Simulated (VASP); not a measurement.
# SrNbO3 (Pm-3m) in VASP: further runs

The runs below take SrNbO3 through single point, with PBEsol.

Program: VASP 6.6.1. These are calculated values, not measurements. Logs are shortened: lines on timing, memory, paths and dates and some standing lists are left out, and cuts for length are marked.

## (1) The cell of the first run

The structure is cubic, space group Pm-3m (No. 221). Conventional cell: a = 3.958 Å, b = 3.958 Å, c = 3.958 Å, α = 90.00°, β = 90.00°, γ = 90.00°. Sr (site symmetry m-3m) has 12 O at 2.80 Å and 8 Nb at 3.43 Å within 3.7 Å. Nb (site symmetry m-3m) has 6 O at 1.98 Å within 2.6 Å. Within 2.6 Å of O (site symmetry 4/mmm) lie 2 Nb at 1.98 Å.

## (2) Single point, PBEsol

INCAR reads:

```
SYSTEM = SrNbO3
ALGO     = Normal         ! electronic algorithm
EDIFF    = 1E-6           ! SCF threshold, eV
ENCUT    = 520            ! plane-wave cutoff, eV
GGA      = PS             ! functional
ISIF     = 2              ! what is computed and relaxed
ISMEAR   = -1             ! smearing method
LASPH    = .TRUE.         ! aspherical terms in the spheres
LCHARG   = .FALSE.        ! write CHGCAR
LREAL    = .FALSE.        ! projectors in reciprocal space
LWAVE    = .FALSE.        ! write WAVECAR
NBANDS   = 28             ! bands
NELM     = 100            ! most SCF steps
PREC     = Accurate       ! precision mode
SIGMA    = 0.1            ! smearing width, eV
```

KPOINTS reads:

```
k-points
0
G
  6 6 6
  0 0 0
```

POSCAR reads:

```
SrNbO3
1.0
    3.9581350202      0.0000000000      0.0000000000
    0.0000000000      3.9581350202      0.0000000000
    0.0000000000      0.0000000000      3.9581350202
Sr Nb O
1 1 3
Direct
    0.5000000000      0.5000000000      0.5000000000
    0.0000000000      0.0000000000      0.0000000000
    0.0000000000      0.5000000000      0.0000000000
    0.0000000000      0.0000000000      0.5000000000
    0.5000000000      0.0000000000      0.0000000000
```

Potentials or basis: VASP PAW PBE potentials, release 64 (Sr_sv, Nb_sv, O).

On the command line:

```sh
> cat potpaw_PBE.64/Sr_sv/POTCAR potpaw_PBE.64/Nb_sv/POTCAR potpaw_PBE.64/O/POTCAR > POTCAR
> mpirun -np 1 vasp_std > vasp.out
```

OUTCAR:

```text
SYSTEM = SrNbO3
   EDIFF = 1E-6
   ENCUT = 520
   GGA = PS
   ISIF = 2
   ISMEAR = -1
   LASPH = .TRUE.
   LREAL = .FALSE.
   NELM = 100
   PREC = Accurate

 ion  position               nearest neighbor table
   1  0.500  0.500  0.500-   3 2.80   4 2.80   5 2.80   3 2.80   5 2.80   4 2.80   5 2.80   5 2.80
                             3 2.80   4 2.80   3 2.80   4 2.80   2 3.43   2 3.43   2 3.43   2 3.43
   2  0.000  0.000  0.000-   3 1.98   4 1.98   5 1.98   4 1.98   3 1.98   5 1.98   1 3.43   1 3.43
                             1 3.43   1 3.43   1 3.43   1 3.43   1 3.43   1 3.43
   3  0.000  0.500  0.000-   2 1.98   2 1.98   1 2.80   1 2.80   1 2.80   1 2.80
   4  0.000  0.000  0.500-   2 1.98   2 1.98   1 2.80   1 2.80   1 2.80   1 2.80
   5  0.500  0.000  0.000-   2 1.98   2 1.98   1 2.80   1 2.80   1 2.80   1 2.80

  LATTYP: Found a simple cubic cell.
 ALAT       =     3.9581350202

  Lattice vectors:

 A1 = (   3.9581350202,   0.0000000000,   0.0000000000)
 A2 = (   0.0000000000,   3.9581350202,   0.0000000000)
 A3 = (   0.0000000000,   0.0000000000,   3.9581350202)

Analysis of symmetry for initial positions (statically):
=====================================================================
 Subroutine PRICEL returns:
 Original cell was already a primitive cell.

 Routine SETGRP: Setting up the symmetry group for a
 simple cubic supercell.

 Subroutine GETGRP returns: Found 48 space group operations
 (whereof 48 operations were pure point group operations)
 out of a pool of 48 trial point group operations.

The static configuration has the point symmetry O_h .

Analysis of symmetry for dynamics (positions and initial velocities):
=====================================================================
 Subroutine PRICEL returns:
 Original cell was already a primitive cell.

 Routine SETGRP: Setting up the symmetry group for a
 simple cubic supercell.

 Subroutine GETGRP returns: Found 48 space group operations
 (whereof 48 operations were pure point group operations)
 out of a pool of 48 trial point group operations.

The dynamic configuration has the point symmetry O_h .

 Subroutine INISYM returns: Found 48 space group operations
 (whereof 48 operations are pure point group operations),
 and found     1 'primitive' translations

----------------------------------------------------------------------------------------

                                     Primitive cell

  volume of cell :      62.0114

  direct lattice vectors                    reciprocal lattice vectors
     3.958135020  0.000000000  0.000000000     0.252644236  0.000000000  0.000000000
     0.000000000  3.958135020  0.000000000     0.000000000  0.252644236  0.000000000
     0.000000000  0.000000000  3.958135020     0.000000000  0.000000000  0.252644236

  length of vectors
     3.958135020  3.958135020  3.958135020     0.252644236  0.252644236  0.252644236

  position of ions in fractional coordinates (direct lattice)
     0.500000000  0.500000000  0.500000000
     0.000000000  0.000000000  0.000000000
     0.000000000  0.500000000  0.000000000
     0.000000000  0.000000000  0.500000000
     0.500000000  0.000000000  0.000000000

  ion indices of the primitive-cell ions
   primitive index   ion index
                 1           1
                 2           2
                 3           3
                 4           4
                 5           5

----------------------------------------------------------------------------------------

 KPOINTS: k-points

Automatic generation of k-mesh.
 Grid dimensions read from file:
 generate k-points for:    6    6    6

 Generating k-lattice:

  Cartesian coordinates                     Fractional coordinates (reciprocal lattice)
     0.042107373  0.000000000  0.000000000     0.166666667  0.000000000  0.000000000
     0.000000000  0.042107373  0.000000000     0.000000000  0.166666667  0.000000000
     0.000000000  0.000000000  0.042107373     0.000000000  0.000000000  0.166666667

  Length of vectors
     0.042107373  0.042107373  0.042107373

  Shift w.r.t. Gamma in fractional coordinates (k-lattice)
     0.000000000  0.000000000  0.000000000

 Subroutine IBZKPT returns following result:
 ===========================================

 Found     20 irreducible k-points:

 Following reciprocal coordinates:
            Coordinates               Weight
  0.000000  0.000000  0.000000      1.000000
  0.166667  0.000000  0.000000      6.000000
  0.333333  0.000000  0.000000      6.000000
  0.500000  0.000000  0.000000      3.000000
  0.166667  0.166667  0.000000     12.000000
  0.333333  0.166667  0.000000     24.000000
[... 12 lines left out ...]
  0.500000  0.500000  0.333333      6.000000
  0.500000  0.500000  0.500000      1.000000
   k-points           NKPTS =     20   k-points in BZ     NKDIM =     20   number of bands    NBANDS=     28
   number of dos      NEDOS =    301   number of ions     NIONS =      5
   total plane-waves  NPLWV =  27000
   dimension x,y,z NGX =    30 NGY =   30 NGZ =   30
   dimension x,y,z NGXF=    60 NGYF=   60 NGZF=   60
   ions per type =               1   1   3
   NGX,Y,Z   is equivalent  to a cutoff of  12.60, 12.60, 12.60 a.u.
   NGXF,Y,Z  is equivalent  to a cutoff of  25.20, 25.20, 25.20 a.u.
 SYSTEM =  SrNbO3
   PREC   = accura    normal or accurate (medium, high low for compatibility)
   ISTART =      0    job   : 0-new  1-cont  2-samecut
   ICHARG =      2    charge: 1-file 2-atom 10-const
   ISPIN  =      1    spin polarized calculation?
   LNONCOLLINEAR =      F non collinear calculations
   LSORBIT =      F    spin-orbit coupling
   LASPH  =      T    aspherical Exc in radial PAW
   ENCUT  =  520.0 eV  38.22 Ry    6.18 a.u.   7.36  7.36  7.36*2*pi/ulx,y,z
   NELM   =    100;   NELMIN=  2; NELMDL= -5     # of ELM steps
   EDIFF  = 0.1E-05   stopping-criterion for ELM
   LREAL  =      F    real-space projection
   EDIFFG = 0.1E-04   stopping-criterion for IOM
   NSW    =      0    number of steps for IOM
   IBRION =     -1    ionic relax: 0-MD 1-quasi-New 2-CG
   NFREE  =      0    steps in history (QN), initial steepest desc. (CG)
   ISIF   =      2    stress and relaxation
   ISYM   =      2    0-nonsym 1-usesym 2-fastsym
   POTIM  = 0.5000    time-step for ionic-motion
   TEBEG  =    0.0;   TEEND  =   0.0 temperature during run
   PSTRESS=    0.0 pullay stress
   NELECT =      41.0000    total number of electrons
   NUPDOWN=      -1.0000    fix difference up-down
   EMIN   =  10.00;   EMAX   =-10.00  energy-range for DOS
   EFERMI =   0.00;   METHOD = LEGACY
   ISMEAR =    -1;   SIGMA  =   0.10  broadening in eV -4-tet -1-fermi 0-gaus
   EFERMI_NEDOS =   21; number of points for ismear=-14 and -15
   IALGO  =     38    algorithm
   IMIX   =      4    mixing-type and parameters
     AMIX     =   0.40;   BMIX     =  1.00
     AMIX_MAG =   1.60;   BMIX_MAG =  1.00
  volume/ion in A,a.u.               =      12.40        83.69
  Fermi-wavevector in a.u.,A,eV,Ry     =   1.426195  2.695117 27.674680  2.034032
  Thomas-Fermi vector in A             =   2.546498
   LORBIT       =      0    0 simple, 1 ext, 2 COOP (PROOUT), +10 PAW based schemes
   GGA     = PS    functional components
   LHFCALC =     F    Hartree Fock is set to
   AEXX    =    0.0000 exact exchange contribution
   IVDW    =     0    specifies the selected vdW correction
   LEPSILON=     F    determine dielectric tensor
   LRPA    =     F    only Hartree local field effects (RPA)
 non-spin polarized calculation
  energy-cutoff  :      520.00
  volume of cell :       62.01
 maximum number of plane-waves:      1743
 NGX is ok and might be reduce to    30
   NGX = 15   NGY = 15   NGZ = 15

 number of electron      40.9999990 magnetization

 Free energy of the ion-electron system (eV)
  ---------------------------------------------------
  ext. energy  EPLUGINS =         0.00000000
  ---------------------------------------------------
  free energy    TOTEN  =       -43.01042510 eV

  energy without entropy =      -42.96684468  energy(sigma->0) =      -42.98863489

 E-fermi :   8.2113     XC(G=0): -11.6300

 val. band max:        8.2099942613   @ k =   0.1667   0.1667   0.1667
 cond. band min:       8.2603852088   @ k =   0.1667   0.1667   0.1667
 fundamental gap:      0.0503909475
 Fermi energy:         8.2112779876

 k-point     1 :       0.0000    0.0000    0.0000
  band No.  band energies     occupation
      1     -48.1860      2.00000
      2     -28.0647      2.00000
      3     -24.4883      2.00000
      4     -24.4883      2.00000
      5     -24.4883      2.00000
      6     -12.5811      2.00000
[... 20 lines left out ...]
     27      11.6749      0.00000
     28      11.6749      0.00000

 k-point     2 :       0.1667    0.0000    0.0000
  band No.  band energies     occupation
      1     -48.1851      2.00000
      2     -28.0614      2.00000
      3     -24.5391      2.00000
      4     -24.4863      2.00000
      5     -24.4863      2.00000
      6     -12.6098      2.00000
[... 20 lines left out ...]
     27      11.6803      0.00000
     28      12.7020      0.00000

 k-point     3 :       0.3333    0.0000    0.0000
  band No.  band energies     occupation
      1     -48.1833      2.00000
      2     -28.0549      2.00000
      3     -24.6378      2.00000
      4     -24.4825      2.00000
      5     -24.4825      2.00000
      6     -12.7838      2.00000
[... 20 lines left out ...]
     27      12.2658      0.00000
     28      12.5835      0.00000

 k-point     4 :       0.5000    0.0000    0.0000
  band No.  band energies     occupation
      1     -48.1824      2.00000
      2     -28.0517      2.00000
      3     -24.6857      2.00000
      4     -24.4805      2.00000
      5     -24.4805      2.00000
      6     -12.8768      2.00000
[... 20 lines left out ...]
     27      12.3372      0.00000
     28      13.5039      0.00000

 k-point     5 :       0.1667    0.1667    0.0000
  band No.  band energies     occupation
      1     -48.1842      2.00000
      2     -28.0575      2.00000
      3     -24.5400      2.00000
      4     -24.5359      2.00000
      5     -24.4845      2.00000
      6     -12.5532      2.00000
[... 20 lines left out ...]
     27      12.2134      0.00000
     28      13.1159      0.00000

 k-point     6 :       0.3333    0.1667    0.0000
  band No.  band energies     occupation
      1     -48.1824      2.00000
      2     -28.0498      2.00000
      3     -24.6383      2.00000
      4     -24.5357      2.00000
      5     -24.4807      2.00000
      6     -12.6274      2.00000
[... 339 lines left out ...]
      5     -24.6340      2.00000
      6     -11.7070      2.00000
[... 20 lines left out ...]
     27      13.4589      0.00000
     28      13.4589      0.00000

 k-point    18 :       0.5000    0.3333    0.3333
  band No.  band energies     occupation
      1     -48.1772      2.00000
      2     -28.0211      2.00000
      3     -24.6845      2.00000
      4     -24.6333      2.00000
      5     -24.6317      2.00000
      6     -11.5792      2.00000
[... 20 lines left out ...]
     27      13.4082      0.00000
     28      13.9975      0.00000

 k-point    19 :       0.5000    0.5000    0.3333
  band No.  band energies     occupation
      1     -48.1763      2.00000
      2     -28.0166      2.00000
      3     -24.6829      2.00000
      4     -24.6829      2.00000
      5     -24.6301      2.00000
      6     -11.2711      2.00000
[... 20 lines left out ...]
     27      13.6272      0.00000
     28      14.2898      0.00000

 k-point    20 :       0.5000    0.5000    0.5000
  band No.  band energies     occupation
      1     -48.1755      2.00000
      2     -28.0126      2.00000
      3     -24.6804      2.00000
      4     -24.6804      2.00000
      5     -24.6804      2.00000
      6     -10.9113      2.00000
[... 20 lines left out ...]
     27      13.9752      0.00000
     28      14.1163      0.00000

------------------------ aborting loop because EDIFF is reached ----------------------------------------

  FORCE on cell =-STRESS in cart. coord.  units (eV):
  Direction    XX          YY          ZZ          XY          YZ          ZX
  --------------------------------------------------------------------------------------
  -------------------------------------------------------------------------------------
  Total        3.6646655      3.6646655      3.6646655      0.0000000     -0.0000000      0.0000000
  in kB       94.6832399     94.6832399     94.6832399      0.0000000     -0.0000000      0.0000000
  external PRESSURE =      94.6832399 kB  Pullay stress =       0.0000000 kB

 VOLUME and BASIS-vectors are now :
 -----------------------------------------------------------------------------
  energy-cutoff  :      520.00
  volume of cell :       62.01
      direct lattice vectors                 reciprocal lattice vectors
     3.958135020  0.000000000  0.000000000     0.252644236  0.000000000  0.000000000
     0.000000000  3.958135020  0.000000000     0.000000000  0.252644236  0.000000000
     0.000000000  0.000000000  3.958135020     0.000000000  0.000000000  0.252644236

 POSITION                                       TOTAL-FORCE (eV/Angst)
 -----------------------------------------------------------------------------------
      1.97907      1.97907      1.97907         0.000000      0.000000      0.000000
      0.00000      0.00000      0.00000         0.000000      0.000000      0.000000
      0.00000      1.97907      0.00000         0.000000      0.000000      0.000000
      0.00000      0.00000      1.97907         0.000000      0.000000      0.000000
      1.97907      0.00000      0.00000         0.000000      0.000000      0.000000
 -----------------------------------------------------------------------------------
    total drift:                                0.000000     -0.000000      0.000000

  FREE ENERGIE OF THE ION-ELECTRON SYSTEM (eV)
  ---------------------------------------------------
  free  energy   TOTEN  =       -43.0104251014 eV

  energy  without entropy=      -42.9668446776  energy(sigma->0) =      -42.98863489
```

Wall time 62 s (1 thread of Intel Xeon 8259CL, shared host); peak memory 0.19 GiB.

Results:

```yaml
Free_energy: -43.0104 eV
Pressure: 9.5 GPa
Band_gap_on_the_k_mesh: zero (an odd number of electrons rules out a gap without spin polarisation)
```

Caveat: the cell stands under pressure; the PAW data sets were made with another functional, which shifts forces and pressure a little; an odd number of electrons without spin polarisation forces a metal; a magnetic or distorted state may lie lower.

## (3) Single point, PBEsol

This run uses another cell than the first one, of 12.76 Å³/atom.

INCAR reads:

```
SYSTEM = SrNbO3
PREC = Accurate ; ENCUT = 520
EDIFF = 1E-6 ; ISMEAR = -1
SIGMA = 0.1 ; LREAL = .FALSE.
LASPH = .TRUE. ; NELM = 80
ALGO = Normal ; ISIF = 2
LWAVE = .FALSE. ; LCHARG = .FALSE.
GGA = PS ; NBANDS = 28
```

KPOINTS reads:

```
Automatic mesh
0
G
  6 6 6
  0 0 0
```

POSCAR, as its differences from that of step 2:

```diff
@@ -2,5 +2,5 @@
 1.0
-    3.9581350202      0.0000000000      0.0000000000
-    0.0000000000      3.9581350202      0.0000000000
-    0.0000000000      0.0000000000      3.9581350202
+    3.9960142119      0.0000000000      0.0000000000
+    0.0000000000      3.9960142119      0.0000000000
+    0.0000000000      0.0000000000      3.9960142119
 Sr Nb O
```

Potentials or basis: VASP PAW PBE potentials, release 64 (Sr_sv, Nb_sv, O).

On the command line:

```sh
> cat potpaw_PBE.64/Sr_sv/POTCAR potpaw_PBE.64/Nb_sv/POTCAR potpaw_PBE.64/O/POTCAR > POTCAR
> mpirun -np 1 vasp_std > vasp.out
```

Wall time 67 s (1 thread of Intel Xeon 8259CL, shared host); peak memory 0.19 GiB.

It converged, with:

| Property | Result |
| --- | --- |
| Free energy | -43.0835 eV |
| Pressure | 3.3 GPa |
| Band gap on the k mesh | zero (an odd number of electrons rules out a gap without spin polarisation) |

Levels at points of the mesh, in eV from the Fermi level:
| k point | band 16 | band 17 | band 18 | band 19 | band 20 | band 21 | band 22 | band 23 | band 24 | band 25 |
| --- | --- | --- | --- | --- | --- | --- | --- | --- | --- | --- |
| (0.00, 0.00, 0.00) | -4.76 | -4.76 | -4.01 | -4.01 | -4.01 | -1.20 | -1.20 | -1.20 | 1.67 | 1.67 |
| (0.50, 0.00, 0.00) | -5.85 | -5.85 | -5.51 | -4.22 | -4.22 | -0.88 | 1.60 | 1.60 | 3.27 | 3.45 |
| (0.50, 0.50, 0.00) | -6.52 | -5.15 | -5.15 | -4.67 | -3.69 | 1.64 | 1.64 | 2.51 | 3.55 | 4.59 |
| (0.50, 0.50, 0.50) | -7.50 | -7.50 | -3.61 | -3.61 | -3.61 | 2.93 | 2.93 | 2.93 | 3.02 | 3.02 |

Caveat: the cell stands under pressure; the PAW data sets were made with another functional, which shifts forces and pressure a little; an odd number of electrons without spin polarisation forces a metal; a magnetic or distorted state may lie lower.

## (4) Single point, PBEsol

This run uses another cell than the first one, of 13.12 Å³/atom.

INCAR reads:

```
PREC = Accurate
ENCUT = 520
EDIFF = 1E-7
ISMEAR = -1
SIGMA = 0.1
LREAL = False
LASPH = True
NELM = 60
ALGO = Normal
ISIF = 2
LWAVE = False
LCHARG = False
GGA = PS
NBANDS = 28
```

KPOINTS reads:

```
regular mesh
0
Gamma
  6 6 6
```

POSCAR, as its differences from that of step 3:

```diff
@@ -2,5 +2,5 @@
 1.0
-    3.9960142119      0.0000000000      0.0000000000
-    0.0000000000      3.9960142119      0.0000000000
-    0.0000000000      0.0000000000      3.9960142119
+    4.0331885719      0.0000000000      0.0000000000
+    0.0000000000      4.0331885719      0.0000000000
+    0.0000000000      0.0000000000      4.0331885719
 Sr Nb O
```

On the command line:

```sh
> cat potpaw_PBE.64/Sr_sv/POTCAR potpaw_PBE.64/Nb_sv/POTCAR potpaw_PBE.64/O/POTCAR > POTCAR
> mpirun -np 1 vasp_std > vasp.out
```

It took 73 s on 1 thread of Intel Xeon 8259CL, shared host; peak memory 0.19 GiB.

Results (log left out):

* Free energy: -43.0922 eV
* Pressure: -2.0 GPa
* Band gap on the k mesh: zero (an odd number of electrons rules out a gap without spin polarisation)

Levels at points of the mesh, in eV from the Fermi level:
```
           k point  band 16  band 17  band 18  band 19  band 20  band 21  band 22  band 23  band 24  band 25
(0.00, 0.00, 0.00)    -4.62    -4.62    -3.94    -3.94    -3.94    -1.15    -1.15    -1.15     1.69     1.74
(0.50, 0.00, 0.00)    -5.73    -5.73    -5.33    -4.15    -4.15    -0.85     1.52     1.52     3.08     3.40
(0.50, 0.50, 0.00)    -6.32    -5.03    -5.03    -4.64    -3.59     1.56     1.56     2.42     3.44     4.52
(0.50, 0.50, 0.50)    -7.32    -7.32    -3.52    -3.52    -3.52     2.79     2.79     2.79     3.02     3.02
```

Caveat: the PAW data sets were made with another functional, which shifts forces and pressure a little; an odd number of electrons without spin polarisation forces a metal; a magnetic or distorted state may lie lower.

## (5) Overview

```tsv
cell	gap on the mesh (eV)	pressure (GPa)
a = 3.958 Å, 5 atoms	none	9.5
a = 3.996 Å, 5 atoms	none	3.3
a = 4.033 Å, 5 atoms	none	-2.0
```

Alike in all rows: task single point; level PBEsol; potentials or basis VASP PAW PBE potentials, release 64 (Sr_sv, Nb_sv, O); no spin polarisation; k mesh 6 × 6 × 6; cutoff (eV) 520; smearing fermi-dirac 0.1 eV.

Caveats: the PAW data sets were made with another functional, which shifts forces and pressure a little; an odd number of electrons without spin polarisation forces a metal; a magnetic or distorted state may lie lower; the cell stands under pressure (at least some runs).

Total energies depend on the potentials used, so only differences within one code and one set of settings carry meaning.

The gap in the log of VASP goes by the Fermi energy; the results here count the filled bands.